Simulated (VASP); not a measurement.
# CdAu (Pm-3m) in VASP: a series of runs, part 2 of 2

VASP 6.6.1.

## (5) Single point, r2SCAN

This run uses another cell than the first one, of 18.83 Å³/atom, 1.031 times its volume.

POSCAR reads:

```
CdAu
1.0
    3.3521122972      0.0000000000      0.0000000000
    0.0000000000      3.3521122972      0.0000000000
    0.0000000000      0.0000000000      3.3521122972
Cd Au
1 1
Direct
    0.5000000000      0.5000000000      0.5000000000
    0.0000000000      0.0000000000      0.0000000000
```

INCAR.step1 reads:

```
SYSTEM = CdAu
ALGO     = Normal         ! electronic algorithm
EDIFF    = 1E-4           ! SCF threshold, eV
ENCUT    = 520            ! plane-wave cutoff, eV
GGA      = PE             ! functional
ISMEAR   = 0              ! smearing method
LASPH    = .True.         ! aspherical terms in the spheres
LCHARG   = .False.        ! write CHGCAR
LREAL    = .False.        ! projectors in reciprocal space
LWAVE    = .True.         ! write WAVECAR
NBANDS   = 18             ! bands
NELM     = 60             ! most SCF steps
PREC     = Accurate       ! precision mode
SIGMA    = 0.1            ! smearing width, eV
```

INCAR.step2 reads:

```
SYSTEM = CdAu
ALGO     = Normal         ! electronic algorithm
EDIFF    = 1E-6           ! SCF threshold, eV
ENCUT    = 520            ! plane-wave cutoff, eV
ISIF     = 2              ! what is computed and relaxed
ISMEAR   = 0              ! smearing method
ISTART   = 1            
LASPH    = .True.         ! aspherical terms in the spheres
LCHARG   = .False.        ! write CHGCAR
LMIXTAU  = .True.       
LREAL    = .False.        ! projectors in reciprocal space
LWAVE    = .False.        ! write WAVECAR
METAGGA  = R2SCAN         ! meta-GGA
NBANDS   = 18             ! bands
NELM     = 60             ! most SCF steps
PREC     = Accurate       ! precision mode
SIGMA    = 0.1            ! smearing width, eV
```

KPOINTS reads:

```
k-points
0
Gamma
  12 12 12
  0 0 0
```

Potentials or basis: VASP PAW PBE potentials, release 64 (Cd, Au).

Launch:

```sh
$ cat potpaw_PBE.64/Cd/POTCAR potpaw_PBE.64/Au/POTCAR > POTCAR
$ cp INCAR.step1 INCAR
$ mpirun -np 1 vasp_std > vasp.out
$ cp INCAR.step2 INCAR
$ mpirun -np 1 vasp_std > vasp.out
```

OUTCAR:

```text
SYSTEM = CdAu
   EDIFF = 1E-6
   ENCUT = 520
   ISIF = 2
   ISMEAR = 0
   ISTART = 1
   LASPH = .True.
   LREAL = .False.
   METAGGA = R2SCAN
   NELM = 60
   PREC = Accurate

 ion  position               nearest neighbor table
   1  0.500  0.500  0.500-   2 2.90   2 2.90   2 2.90   2 2.90   2 2.90   2 2.90   2 2.90   2 2.90

   2  0.000  0.000  0.000-   1 2.90   1 2.90   1 2.90   1 2.90   1 2.90   1 2.90   1 2.90   1 2.90

  LATTYP: Found a simple cubic cell.
 ALAT       =     3.3521122972

  Lattice vectors:

 A1 = (   3.3521122972,   0.0000000000,   0.0000000000)
 A2 = (   0.0000000000,   3.3521122972,   0.0000000000)
 A3 = (   0.0000000000,   0.0000000000,   3.3521122972)

Analysis of symmetry for initial positions (statically):
=====================================================================
 Subroutine PRICEL returns:
 Original cell was already a primitive cell.

 Routine SETGRP: Setting up the symmetry group for a
 simple cubic supercell.

 Subroutine GETGRP returns: Found 48 space group operations
 (whereof 48 operations were pure point group operations)
 out of a pool of 48 trial point group operations.

The static configuration has the point symmetry O_h .

[... 156 lines left out ...]
  ext. energy  EPLUGINS =         0.00000000
  ---------------------------------------------------
  free energy    TOTEN  =       -71.09564814 eV

  energy without entropy =      -71.09249325  energy(sigma->0) =      -71.09407069

 E-fermi :   6.0866     XC(G=0): -12.7885

 val. band max:        6.0782131294   @ k =   0.3333   0.1667   0.1667
 cond. band min:       6.0887567215   @ k =   0.4167   0.4167   0.1667
 fundamental gap:      0.0105435921
 Fermi energy:         6.0865602943

 k-point     1 :       0.0000    0.0000    0.0000
  band No.  band energies     occupation
      1      -3.8734      2.00000
      2      -3.8734      2.00000
      3      -3.8149      2.00000
      4      -3.1692      2.00000
      5      -3.1692      2.00000
      6      -3.1692      2.00000
[... 481 lines left out ...]
      5      -2.9722      2.00000
      6      -0.1684      2.00000
[... 10 lines left out ...]
     17      18.6660      0.00000
     18      19.0952      0.00000

 [... further k-points ...]
[... 5 lines left out ...]
  --------------------------------------------------------------------------------------
  -------------------------------------------------------------------------------------
  Total        0.1527471      0.1527471      0.1527471     -0.0000000      0.0000000      0.0000000
  in kB        6.4972238      6.4972238      6.4972238     -0.0000000      0.0000000      0.0000000
  external PRESSURE =       6.4972238 kB  Pullay stress =       0.0000000 kB

 VOLUME and BASIS-vectors are now :
 -----------------------------------------------------------------------------
  energy-cutoff  :      520.00
  volume of cell :       37.67
      direct lattice vectors                 reciprocal lattice vectors
     3.352112297  0.000000000  0.000000000     0.298319361  0.000000000  0.000000000
     0.000000000  3.352112297  0.000000000     0.000000000  0.298319361  0.000000000
     0.000000000  0.000000000  3.352112297     0.000000000  0.000000000  0.298319361

 POSITION                                       TOTAL-FORCE (eV/Angst)
 -----------------------------------------------------------------------------------
      1.67606      1.67606      1.67606         0.000000      0.000000      0.000000
      0.00000      0.00000      0.00000         0.000000      0.000000      0.000000
 -----------------------------------------------------------------------------------
    total drift:                                0.000000      0.000000      0.000000

  FREE ENERGIE OF THE ION-ELECTRON SYSTEM (eV)
  ---------------------------------------------------
  free  energy   TOTEN  =       -71.0956481378 eV

  energy  without entropy=      -71.0924932490  energy(sigma->0) =      -71.09407069
```

OUTCAR.step1:

```text
SYSTEM = CdAu
   EDIFF = 1E-4
   ENCUT = 520
   GGA = PE
   ISMEAR = 0
   LASPH = .True.
   LREAL = .False.
[... 727 lines left out ...]
      1.67606      1.67606      1.67606         0.000000      0.000000      0.000000
      0.00000      0.00000      0.00000         0.000000      0.000000      0.000000
 -----------------------------------------------------------------------------------
    total drift:                                0.000000      0.000000      0.000000

  FREE ENERGIE OF THE ION-ELECTRON SYSTEM (eV)
  ---------------------------------------------------
  free  energy   TOTEN  =        -4.2947257174 eV

  energy  without entropy=       -4.2918951687  energy(sigma->0) =       -4.29331044
```

It took 85 s on 1 thread of Intel Xeon 6975P-C (Granite Rapids), shared host; peak memory 0.2 GiB.

What came out:

```
Free energy            : -71.0956 eV
Pressure               : 0.6 GPa
Band gap on the k mesh : none (metal or under the smearing width)
```

Caveat: the PAW data sets were made with another functional, which shifts forces and pressure a little.

## (6) Single point, r2SCAN

This run uses another cell than the first one, of 19.40 Å³/atom, 1.062 times its volume.

POSCAR reads:

```
CdAu
1.0
    3.3853036865      0.0000000000      0.0000000000
    0.0000000000      3.3853036865      0.0000000000
    0.0000000000      0.0000000000      3.3853036865
Cd Au
1 1
Direct
    0.5000000000      0.5000000000      0.5000000000
    0.0000000000      0.0000000000      0.0000000000
```

INCAR.step1 reads:

```
SYSTEM = CdAu
ALGO = Normal
EDIFF = 1E-4
ENCUT = 520
GGA = PE
ISMEAR = 0
LASPH = .TRUE.
LCHARG = .FALSE.
LREAL = .FALSE.
LWAVE = .TRUE.
NBANDS = 18
NELM = 60
PREC = Accurate
SIGMA = 0.1
```

INCAR.step2 reads:

```
SYSTEM = CdAu
ALGO = Normal
EDIFF = 1E-7
ENCUT = 520
ISIF = 2
ISMEAR = 0
ISTART = 1
LASPH = .TRUE.
LCHARG = .FALSE.
LMIXTAU = .TRUE.
LREAL = .FALSE.
LWAVE = .FALSE.
METAGGA = R2SCAN
NBANDS = 18
NELM = 60
PREC = Accurate
SIGMA = 0.1
```

KPOINTS reads:

```
k-points
0
G
  12 12 12
  0 0 0
```

Potentials or basis: VASP PAW PBE potentials, release 64 (Cd, Au).

Launch:

```sh
$ cat potpaw_PBE.64/Cd/POTCAR potpaw_PBE.64/Au/POTCAR > POTCAR
$ cp INCAR.step1 INCAR
$ mpirun -np 1 vasp_std > vasp.out
$ cp INCAR.step2 INCAR
$ mpirun -np 1 vasp_std > vasp.out
```

Wall time 95 s (1 thread of Intel Xeon 6975P-C (Granite Rapids), shared host); peak memory 0.21 GiB.

It converged, with:

```
Free energy            : -71.0899 eV
Pressure               : -2.3 GPa
Band gap on the k mesh : none (metal or under the smearing width)
```

Levels at points of the mesh, in eV from the Fermi level:
```tsv
k point	band 7	band 8	band 9	band 10	band 11	band 12	band 13	band 14	band 15	band 16
(0.00, 0.00, 0.00)	-5.17	-5.17	-3.92	-3.92	-3.92	4.94	4.94	4.94	7.94	11.82
(0.50, 0.00, 0.00)	-5.41	-4.82	-4.79	-4.79	-4.09	-2.88	10.47	10.47	10.95	11.15
(0.50, 0.50, 0.00)	-4.87	-4.12	-4.12	-3.52	-1.51	-1.51	0.11	2.27	11.22	11.85
(0.50, 0.50, 0.50)	-5.83	-5.83	-3.49	-3.49	1.73	2.30	3.87	3.87	3.87	5.38
```

Caveat: the PAW data sets were made with another functional, which shifts forces and pressure a little.

## (7) The runs side by side

| cell | gap on the mesh (eV) | pressure (GPa) |
| --- | --- | --- |
| Pm-3m, 18.27 Å³/atom | none | 4.2 |
| the database's cell and atoms | none | 4.0 |
| Pm-3m, 18.83 Å³/atom | none | 0.6 |
| Pm-3m, 19.4 Å³/atom | none | -2.3 |

Alike in all rows: task single point; level r2SCAN; potentials or basis VASP PAW PBE potentials, release 64 (Cd, Au); no spin polarisation; k mesh 12 × 12 × 12; cutoff (eV) 520; smearing gaussian 0.1 eV.

Every run on the cell as given and a fine mesh finds a metal.

Caveats: the PAW data sets were made with another functional, which shifts forces and pressure a little.

Absolute energies hang on the potentials; compare differences alone.
